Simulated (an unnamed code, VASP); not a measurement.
# NbN in two plane-wave programs

Wanted: the spread between two codes on one cell, functional and k mesh.

Calculated with the unnamed code; plane waves, with VASP 6.6.1 beside it; relaxation of cell and atoms at PBE with D3(BJ).

## (1) The structure

The structure is cubic, space group Fm-3m (No. 225). The conventional cell has a = 4.389 Å, b = 4.389 Å, c = 4.389 Å, α = 90.00°, β = 90.00°, γ = 90.00°. Nearest to Nb lie 6 N at 2.19 Å. N has 6 Nb at 2.19 Å nearest. Farther neighbours and most contacts between anions are not listed.

Structure file:

```xyz
2
Lattice="0.0000 2.1945 2.1945 2.1945 0.0000 2.1945 2.1945 2.1945 0.0000" Properties=species:S:1:pos:R:3 pbc="T T T"
Nb    2.1945    2.1945    2.1945
N     0.0000    0.0000    0.0000
```

## (2) VASP: relaxation of cell and atoms, PBE with D3(BJ)

The relaxed volume is the usual yardstick between codes: its relative difference is about their pressure difference at one cell divided by the bulk modulus.

Lines of VASP's logs that name or quote its potential files are left out.

Contents of INCAR:

```
SYSTEM = NbN
PREC = Accurate
ENCUT = 560
EDIFF = 1E-06
NELM = 100
ISMEAR = -1
SIGMA = 0.05
LREAL = .FALSE.
ALGO = Normal
GGA = PE
IVDW = 12
NBANDS = 15
LASPH = .TRUE.
LORBIT = 11
LWAVE = .FALSE.
LCHARG = .FALSE.
KPAR = 2
IBRION = 2
NSW = 60
ISIF = 3
EDIFFG = -0.01
```

Contents of POSCAR:

```
NbN
1.0
    0.0000000000      2.1945000000      2.1945000000
    2.1945000000      0.0000000000      2.1945000000
    2.1945000000      2.1945000000      0.0000000000
Nb N
1 1
Direct
    0.5000000000      0.5000000000      0.5000000000
    0.0000000000      0.0000000000      0.0000000000
```

Contents of KPOINTS:

```
Automatic mesh
0
Gamma
10 10 10
0 0 0
```

PAW data sets: Nb_sv and N (PBE family, release 64).

Run with:

```bash
> mpirun -np 2 vasp_std
```

Numbers of over 12 decimals in the logs are rounded to 6 here.

Log:

```text
[banner, memory and clock lines left out]
running    2 mpi-ranks, on    1 nodes
 distrk:  each k-point on    1 cores,    2 groups
 distr:  one band on    1 cores,    1 groups

 POSCAR found type information on POSCAR NbN
 POSCAR found :  2 types and       2 ions
 LDA part: xc-table for (Slater+PW92), standard interpolation
 POSCAR, INCAR and KPOINTS ok, starting setup
 FFT: planning ... GRIDC
 FFT: planning ... GRID_SOFT
 FFT: planning ... GRID
 WAVECAR not read
 entering main loop
       N       E                     dE             d eps       ncg     rms          rms(c)
DAV:   1     0.163172426333E+03    0.16317E+03   -0.10829E+04  1410   0.135E+03
DAV:   2    -0.141041461104E+02   -0.17728E+03   -0.17055E+03  1732   0.449E+02
DAV:   3    -0.238462236118E+02   -0.97421E+01   -0.96039E+01  2528   0.882E+01
DAV:   4    -0.239938544631E+02   -0.14763E+00   -0.14748E+00  1720   0.898E+00
DAV:   5    -0.239978650563E+02   -0.40106E-02   -0.40100E-02  2065   0.142E+00    0.128E+01
DAV:   6    -0.206963344538E+02    0.33015E+01   -0.97555E+00  2106   0.338E+01    0.462E+00
DAV:   7    -0.205530308315E+02    0.14330E+00   -0.66537E-01  1763   0.876E+00    0.273E+00
DAV:   8    -0.205425501563E+02    0.10481E-01   -0.17577E-01  2240   0.457E+00    0.114E+00
DAV:   9    -0.205361535392E+02    0.63966E-02   -0.31444E-02  2023   0.215E+00    0.453E-01
DAV:  10    -0.205361801501E+02   -0.26611E-04   -0.22628E-03  1991   0.663E-01    0.806E-02
DAV:  11    -0.205361307732E+02    0.49377E-04   -0.24483E-04  1782   0.152E-01    0.349E-02
DAV:  12    -0.205361333332E+02   -0.25600E-05   -0.12765E-05  1793   0.386E-02    0.613E-03
DAV:  13    -0.205361332718E+02    0.61428E-07   -0.17800E-06  1376   0.200E-02
   1 F= -.21557687E+02 E0= -.21552176E+02  d E =-.215577E+02
 curvature:   0.00 expect dE= 0.000E+00 dE for cont linesearch  0.000E+00
 trial: gam= 0.00000 g(F)=  0.722E-60 g(S)=  0.307E-02 ort = 0.000E+00 (trialstep = 0.100E+01)
 search vector abs. value=  0.307E-02
 bond charge predicted
       N       E                     dE             d eps       ncg     rms          rms(c)
DAV:   1    -0.205463837210E+02   -0.10250E-01   -0.92145E-01  1984   0.129E+01    0.138E+00
DAV:   2    -0.205225951736E+02    0.23789E-01   -0.69453E-02  1813   0.349E+00    0.522E-01
DAV:   3    -0.205174698186E+02    0.51254E-02   -0.24244E-02  2276   0.139E+00    0.172E-01
DAV:   4    -0.205178449136E+02   -0.37509E-03   -0.10228E-03  2336   0.327E-01    0.151E-01
DAV:   5    -0.205181867401E+02   -0.34183E-03   -0.29537E-04  2203   0.112E-01    0.796E-02
DAV:   6    -0.205184307940E+02   -0.24405E-03   -0.52529E-04  2520   0.177E-01    0.132E-02
DAV:   7    -0.205184280550E+02    0.27391E-05   -0.17599E-05  1948   0.351E-02    0.577E-03
DAV:   8    -0.205184283739E+02   -0.31898E-06   -0.43559E-06  2052   0.160E-02
   2 F= -.21556018E+02 E0= -.21550529E+02  d E =0.166990E-02
 trial-energy change:    0.001670  1 .order    0.001730   -0.003075    0.006534
 step:   0.3282(harm=  0.3200)  dis= 0.00000  next Energy=   -21.558194 (dE=-0.507E-03)
 bond charge predicted
       N       E                     dE             d eps       ncg     rms          rms(c)
DAV:   1    -0.205441141658E+02   -0.25686E-01   -0.41674E-01  1949   0.870E+00    0.915E-01
DAV:   2    -0.205332662738E+02    0.10848E-01   -0.31814E-02  1818   0.236E+00    0.351E-01
DAV:   3    -0.205310225786E+02    0.22437E-02   -0.11231E-02  2227   0.931E-01    0.108E-01
DAV:   4    -0.205311838417E+02   -0.16126E-03   -0.51690E-04  2343   0.235E-01    0.994E-02
DAV:   5    -0.205313195643E+02   -0.13572E-03   -0.12726E-04  2175   0.745E-02    0.573E-02
DAV:   6    -0.205314177268E+02   -0.98163E-04   -0.24662E-04  2494   0.122E-01    0.779E-03
DAV:   7    -0.205314178677E+02   -0.14087E-06   -0.88379E-06  1723   0.241E-02
   3 F= -.21558198E+02 E0= -.21552694E+02  d E =-.511000E-03
 curvature:  -0.16 expect dE=-0.180E-07 dE for cont linesearch -0.180E-07
 trial: gam= 0.00000 g(F)=  0.439E-64 g(S)=  0.113E-06 ort =-0.186E-04 (trialstep = 0.866E+00)
 search vector abs. value=  0.113E-06
 reached required accuracy - stopping structural energy minimisation
```

From OUTCAR (step 2):

```text
ion  position               nearest neighbor table
   1  0.500  0.500  0.500-   2 2.19   2 2.19   2 2.19   2 2.19   2 2.19   2 2.19
   2  0.000  0.000  0.000-   1 2.19   1 2.19   1 2.19   1 2.19   1 2.19   1 2.19

  LATTYP: Found a face centered cubic cell.
 ALAT       =     4.3890000000

 Subroutine GETGRP returns: Found 48 space group operations
 (whereof 48 operations were pure point group operations)

The static configuration has the point symmetry O_h .

 Found     47 irreducible k-points:

   k-points           NKPTS =     47   k-points in BZ     NKDIM =     47   number of bands    NBANDS=     15

   dimension x,y,z NGX =    24 NGY =   24 NGZ =   24
   dimension x,y,z NGXF=    48 NGYF=   48 NGZF=   48

   ENCUT  =  560.0 eV  41.16 Ry    6.42 a.u.   5.99  5.99  5.99*2*pi/ulx,y,z

   NELECT =      18.0000    total number of electrons

 k-points in reciprocal lattice and weights: Automatic mesh
   0.00000000  0.00000000  0.00000000       0.001
   0.10000000  0.00000000  0.00000000       0.008
   0.20000000  0.00000000  0.00000000       0.008
   0.30000000  0.00000000  0.00000000       0.008
   0.40000000  0.00000000  0.00000000       0.008
   0.50000000  0.00000000  0.00000000       0.004
   0.10000000  0.10000000  0.00000000       0.006
   0.20000000  0.10000000  0.00000000       0.024
   0.30000000  0.10000000  0.00000000       0.024
[...]
-0.30000000  0.40000000  0.20000000       0.024
  -0.30000000  0.50000000  0.20000000       0.012

 Edisp (eV)   -1.03759

 average (electrostatic) potential at core
       1 -75.9375       2 -56.2067

 E-fermi :  14.1470

 k-point     1 :       0.0000    0.0000    0.0000
  band No.  band energies     occupation
    ...
      9      12.0968      2.00000
     10      12.0968      2.00000
     11      12.0968      2.00000
     12      13.9862      1.92282
     13      13.9862      1.92282
     14      17.4184      0.00000
     15      23.5422      0.00000

 k-point     2 :       0.1000    0.0000    0.0000
  band No.  band energies     occupation
    ...
      7       9.9731      2.00000
      8       9.9731      2.00000
      9      12.4301      2.00000
     10      12.4301      2.00000
     11      12.5987      2.00000
     12      14.9313      0.00000
     13      14.9313      0.00000
     14      17.9888      0.00000
     15      24.1909      0.00000

 k-point     3 :       0.2000    0.0000    0.0000
  band No.  band energies     occupation
    ...
      7       8.7806      2.00000
      8       8.7806      2.00000
      9      13.1591      2.00000
     10      13.1591      2.00000
     11      13.2348      2.00000
     12      16.7745      0.00000
     13      16.7745      0.00000
     14      19.2072      0.00000
     15      25.6509      0.00000

 Edisp (eV)   -1.02678

  Total       0.00125     0.00125     0.00125     0.00000     0.00000    -0.00000
  in kB       0.09506     0.09506     0.09506     0.00000     0.00000    -0.00000
  external pressure =        0.10 kB  Pullay stress =        0.00 kB

  energy-cutoff  :      560.00
  volume of cell :       21.03
      direct lattice vectors                 reciprocal lattice vectors
     0.000000000  2.190918680  2.190918680    -0.228214769  0.228214769  0.228214769
     2.190918680 -0.000000000  2.190918680     0.228214769 -0.228214769  0.228214769
     2.190918680  2.190918680 -0.000000000     0.228214769  0.228214769 -0.228214769

 POSITION                                       TOTAL-FORCE (eV/Angst)
 -----------------------------------------------------------------------------------
      2.19092      2.19092      2.19092        -0.000000      0.000000      0.000000
      0.00000      0.00000      0.00000         0.000000     -0.000000     -0.000000
 -----------------------------------------------------------------------------------
    total drift:                                0.000000     -0.000000      0.000000

  FREE ENERGIE OF THE ION-ELECTRON SYSTEM (eV)
  ---------------------------------------------------
  free  energy   TOTEN  =       -21.5581984544 eV

  energy  without entropy=      -21.5471904611  energy(sigma->0) =      -21.55269446

 reached required accuracy - stopping structural energy minimisation

 total charge
# of ion       s       p       d       tot
------------------------------------------
    1        2.152   6.060   2.450  10.662
    2        1.239   2.518   0.000   3.758
--------------------------------------------------
tot          3.391   8.578   2.450  14.420

[... 3 further parts left out ...]
```

CONTCAR:

```
NbN
   1.00000000000000
     0.0000000000000000    2.1909186802083305    2.1909186802083305
     2.1909186802083305   -0.0000000000000000    2.1909186802083305
     2.1909186802083305    2.1909186802083305   -0.0000000000000000
  Nb              N
     1     1
Direct
     0.5000000000000000    0.5000000000000000    0.5000000000000000
     0.0000000000000000    0.0000000000000000    0.0000000000000000
```

## (3) the unnamed code: relaxation of cell and atoms, PBE with D3(BJ)

The unnamed code runs on its default PAW (the set named soft_2) files.

The same cell, functional, mesh and smearing now go to the unnamed code, which takes its cutoff from its data sets.

Contents of input.yaml:

```yaml
crystal:
  lattice:
    - [0.0, 2.1945, 2.1945]
    - [2.1945, 0.0, 2.1945]
    - [2.1945, 2.1945, 0.0]
  atoms:
    - { symbol: Nb, position: [0.5, 0.5, 0.5] }
    - { symbol: "N", position: [0.0, 0.0, 0.0] }
hamiltonian:
  xc: pbe
  pseudopotentials: { kind: paw }
  dispersion: d3bj
kpoints:
  mp_grid: { grid: [10, 10, 10] }
scf:
  occupations: { method: fermi_dirac, width: 0.05 }
relax:
  f_tol: 0.01
  max_steps: 60
  cell: { stress_tol: 0.05 }
output:
  forces: true
  stress: true
```

Run with:

```bash
> dft run input.yaml --threads 4 --pin off --max-ram 9216MiB --backend cpu --events-out ev --progress --plain --runs-dir out
```

Log:

```text
Engine: dft, aarch64-unknown-linux-gnu
Pseudopotentials: kind: paw
Pseudopotential: Nb, paw, valence charge 13, recommended cutoff 420 eV (normal), Nb.paw
Pseudopotential: N, paw, valence charge 5, recommended cutoff 420 eV (normal), N.paw
Functional definition: PBE
  parameter kappa = 0.804
  parameter beta = 0.066725
  exchange = pbe_x(kappa = kappa, mu = beta*pi^2/3)
  correlation = pbe_c(beta = beta)
Crystal: 2 atoms, lattice volume = 21.137 Å³
Basis set: ecut = 420 eV, 411 PW (Γ), exchange–correlation on 48×48×48 points (8 copies of the dense FFT grid, shifted against one another)
Bands: 13, of which v1, the nominal top of the filled ones, is band 9 counted from 1 (8 counted from 0)
Symmetry: 48 space group operations
Space group: Fm-3m (ITA 225), of the structure as read, at distance tolerance 2.8e-5 Å
k-points: 47 of 1000
Non-local potential: Nb, projectors of the file, l = 0: 3, l = 1: 2, l = 2: 2, l = 3: 1
Non-local potential: N, projectors of the file, l = 0: 2, l = 1: 2, l = 2: 1
PAW form: soft (Blöchl's): semilocal exchange-correlation on the pseudo side does not see the compensation charge
PAW one-centre angular grid: Nb, 590 points (default); XC on 64 Gauss nodes
PAW one-centre angular grid: N, 110 points (default); XC on 64 Gauss nodes
Initial density: superposition of atomic densities (neutral atoms: chi_scale 0, normalization atom), corrected by the library's trained network
Initial wavefunctions: pseudopotential atomic-orbital guess
Functional: x = pbe(κ = 0.804, μ = 0.219515), c = pbe(β = 0.066725)
SCF iter   1: F=—  HF=-4939.230963 eV  |F-HF|=—  |Δ(HF+E_count)|=         —  Δρ=1.92e-3  dr2=4.02e-4  ethr=1.77e-3  ⟨swp⟩=5.1  Hψ=7154  notcnv=0  defer=4
automatic band count: the SCF goes on with 17 bands, as 13 were too few: the levels above may hold too much charge
preconditioner: auto → none  [metal: Δε(μ)=0.034 eV  Ē_g=15.056 eV  σ=0.050 eV  W_gap=0.17  n_scr=8 (ndim 8)  ℏωp=25.5 eV  f_vac=0.000  D(μ)=1.50/eV (n_scr^D=14)  sad-step TF]
SCF iter   2: F=—  HF=-4939.230958 eV  |F-HF|=—  |Δ(HF+E_count)|=   5.34e-6  Δρ=1.16e-3  dr2=1.66e-4  ethr=2.23e-6  ⟨swp⟩=2.6  Hψ=1529  notcnv=0  defer=35
SCF iter   3: F=—  HF=-4939.231043 eV  |F-HF|=—  |Δ(HF+E_count)|=   8.54e-5  Δρ=1.70e-4  dr2=5.24e-6  ethr=9.20e-7  ⟨swp⟩=2.5  Hψ=894  notcnv=0  defer=35
SCF iter   4: F=—  HF=-4939.231041 eV  |F-HF|=—  |Δ(HF+E_count)|=   2.50e-6  Δρ=3.95e-5  dr2=6.09e-8  ethr=2.91e-8  ⟨swp⟩=2.6  Hψ=1090  notcnv=0  defer=35
iter 5 did not close the SCF: its close was put off for the readings that it lacked (scf_convergence_deferred on its scf_iter line)
SCF iter   5: F=-4939.231041 eV  HF=-4939.231041 eV  |F-HF|=5.89e-10  |Δ(HF+E_count)|=   2.66e-7  Δρ=5.97e-6  dr2=3.00e-9  ethr=3.38e-10  ⟨swp⟩=2.0  Hψ=941  notcnv=0  defer=35
SCF iter   6: F=-4939.231041 eV  HF=-4939.231041 eV  |F-HF|=2.68e-10  |Δ(HF+E_count)|=  3.63e-10  Δρ=1.81e-6  dr2=3.60e-10  ethr=1.67e-11  ⟨swp⟩=1.9  Hψ=2119  notcnv=0
SCF 1 converged in 6 iterations: F = -4939.231041 eV  dr2 = 3.60e-10
  greatest PAW one-centre occupation: 0.998 electrons in one spin orbital (limit 2), on the Nb atom at site 0 (counted from 0), in its partial waves of l = 0
relax step   1: F+E_penalty+E_count = -4939.23104080 eV  Δ(F+E_penalty+E_count) = +0.000e0 eV  max|allowed force component| = 2.544e-29 eV/Å  Δτ_max = 0.0000 Å  P = -0.959 GPa  Ω = 21.137 Å³  (6 SCF iters, dr2 threshold 1.00e-7 eV, accepted)
[...]
relax step   2: F+E_penalty+E_count = -4939.23142961 eV  Δ(F+E_penalty+E_count) = -3.888e-4 eV  max|allowed force component| = 8.579e-30 eV/Å  Δτ_max = 0.0000 Å  P = +0.305 GPa  Ω = 21.055 Å³  energy of the carried Pulay correction = +2.217e-4 eV  (6 SCF iters, dr2 threshold 2.00e-7 eV, accepted)
[...]
relax step   3: F+E_penalty+E_count = -4939.23139470 eV  Δ(F+E_penalty+E_count) = +3.491e-5 eV  max|allowed force component| = 1.321e-29 eV/Å  Δτ_max = 0.0000 Å  P = -0.001 GPa  Ω = 21.075 Å³  energy of the carried Pulay correction = +1.683e-4 eV  (6 SCF iters, dr2 threshold 2.00e-7 eV, accepted)
[...]
relax step   4: F+E_penalty+E_count = -4939.23134450 eV  Δ(F+E_penalty+E_count) = +5.020e-5 eV  max|allowed force component| = 1.095e-29 eV/Å  Δτ_max = 0.0000 Å  P = -0.013 GPa  Ω = 21.075 Å³  stress off target by 1.29e-2 GPa  SCF on the basis re-selected at this cell (its energy is not comparable with the rows above)  (7 SCF iters)
basis re-selected at this cell: Δ(F+E_penalty+E_count) = +5.020e-5 eV, ΔP = -0.011 GPa vs the last step (what re-selecting the basis moved, of the pressure what is left beyond the Pulay correction that the steps carried, after the strain that the cell walked since its last selection, with what the two solves' SCF thresholds leave and, on support functions, any second-order correction that the steps lacked; it is no m [...]
SCF converged after 7 iterations
Free energy (F): -4939.231345 eV
Harris-Foulkes:  -4939.231345 eV  (|F-HF|=1.82e-12)
Internal energy: -4939.220307 eV  (E = F + TS)
E sigma→0 (E₀):  -4939.225826 eV
Entropy (-TS):   -0.011037 eV (-5.519 meV/atom)
Fermi energy:    20.757128 eV
--- Per-component energies (eV) ---
  E_band       = -7.689144
  E_kinetic    = 529.545146
  E_local      = -718.271631  (includes V_loc(G=0)·N_el)
  E_nonlocal   = 163.830810
  E_hartree    = 217.542110
  E_xc         = -237.557375
  E_vxc        = -292.053202  (∫ρ·V_xc dr)
  E_paw        = -3200.145603  (= ΣΔE_a)
  E_vpaw       = -125.824587  (= ΣTr[D̂ρ^β])
  E_aug_tail   = 0.000100  (compensation charges beyond the density's cutoff)
  E_ewald      = -1693.138919
  E_disp       = -1.024945  (pairwise vdW)
  E_smearing   = -0.011037  (= −TS)
  E_closure    = 0.000000  (closes the sum)
  Σ components = -4939.231345   (vs F -4939.231345, Δ=0.00e0)
--- Forces (eV/Å), atoms counted from 1 ---
  atom   1  Nb     0.00000000    -0.00000000    -0.00000000
  atom   2  N     -0.00000000     0.00000000     0.00000000
  max |Σ_I F_I| component: 2.02e-29 eV/Å
--- Stress (GPa, compression-positive) ---
       -0.012858      -0.000000      -0.000000
       -0.000000      -0.012858      -0.000000
       -0.000000      -0.000000      -0.012858
  P = ⅓ Tr σ = -0.0129 GPa (-0.129 kbar)
--- Relaxed structure (3 steps of the walk, 3 accepted, 1 SCFs on fresh bases) ---
  F+E_penalty+E_count = -4939.23134450 eV   max|allowed force component| = 1.095e-29 eV/Å   (the final SCF, on the basis selected at the relaxed cell)
  cell:  # Å, volume = 21.0749 Å³
    - [0, 2.192361, 2.192361]
    - [2.192361, 0, 2.192361]
    - [2.192361, 2.192361, 0]
  atoms:
    - { symbol: Nb, position: [0.5, 0.5, 0.5] }
    - { symbol: N, position: [0, 0, 0] }
```

Wall time 1.1 s (4 threads of Arm Neoverse V2, shared host); peak memory 0.29 GiB; 3.5 s of CPU time.

## (4) Side by side

Known differences besides the potentials themselves: both relaxations stop at a tolerance, which leaves soft axes loose, and VASP keeps its plane-wave basis; the cutoff is 420 eV in the unnamed code and 560 eV in VASP; the unnamed code adds a Pulay correction to the stress that steers its cell, VASP none. Total energies have different zeros and are not compared.

Both answers:

| quantity | unnamed code | VASP | difference |
| --- | --- | --- | --- |
| volume (Å³) | 21.07 | 21.03 | +0.20 % |
| edge a after relaxation, in the typed setting (Å) | 3.100 | 3.098 | +0.07 % |

The walks stopped with -0.01 GPa left in the unnamed code and 0.01 GPa in VASP; each walk ends within a tolerance, so the volume difference is uncertain by about these residues over the bulk modulus, most in soft cells.

## (5) What came out

```json
{
  "difference in volume (relaxation of cell and atoms, PBE with D3(BJ))": "0.20 %"
}
```

What this shows: The difference in volume is 0.20 % (relaxation of cell and atoms, PBE with D3(BJ)), within the 1.2 % picked in this series as the mark of a large difference, as far as the stopping tolerances let one tell. How closely two codes agree says nothing of how well the functional describes the real material.

[Lines on the potential files, build, host, timing and source positions are cut from VASP's logs without a mark.]

[Logs are printed without paths, hosts, clocks, repeated set-up lines and the standing remarks that a program may print on its own settings, such as how far it seeks lower states.]

[Hosts, paths, dates, database ids (printed as entryN), source tags and the programs' standing remarks are cut or masked in the printed files.]
